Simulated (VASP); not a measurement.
A run of VASP 6.6.1 is set up as follows.

The input INCAR:

```
PREC = Accurate ; ENCUT = 500
EDIFF = 1E-7 ; ISMEAR = 0
SIGMA = 0.1 ; LREAL = F
LASPH = T ; NELM = 120
ALGO = Normal ; ISIF = 3
LWAVE = F ; LCHARG = F
GGA = PS ; IBRION = 2
NSW = 100 ; EDIFFG = -0.005
GGA_COMPAT = F ; NELMIN = 4
```

File KPOINTS:

```
regular mesh
0
Gamma
  12 12 12
```

Contents of POSCAR:

```
YSb
1.0
    0.0000000000      3.0648656561      3.0648656561
    3.0648656561      0.0000000000      3.0648656561
    3.0648656561      3.0648656561      0.0000000000
Sb Y
1 1
Direct
    0.5000000000      0.5000000000      0.5000000000
    0.0000000000      0.0000000000      0.0000000000
```

Potentials or basis: VASP PAW PBE potentials, release 64 (Sb, Y_sv).

Command:

```bash
$ cat potpaw_PBE.64/Sb/POTCAR potpaw_PBE.64/Y_sv/POTCAR > POTCAR
$ mpirun -np 1 vasp_std > vasp.out
```

(1) Predict the relaxed cell.

(2) What does it give for the space group after relaxing (to 0.1 Å)?

(3) Predict the relaxed volume.

(4) Estimate the band gap on the k mesh.

Results:

(1) a = 4.327 Å, b = 4.327 Å, c = 4.327 Å, α = 60.00°, β = 60.00°, γ = 60.00°.

(2) Fm-3m (No. 225).

(3) 28.64 Å³/atom.

(4) zero (bands 8 and 9 overlap by 1.36 eV).

Caveat: the PAW data sets were made with another functional, which shifts forces and pressure a little; spin-orbit coupling is left out, which moves the levels of the heavy elements.

Timing: the PBEsol cell relaxation behind this (2 atoms in its input) took 94 s of wall time on one MPI rank of Intel Xeon 8481C. The host was shared with other jobs.
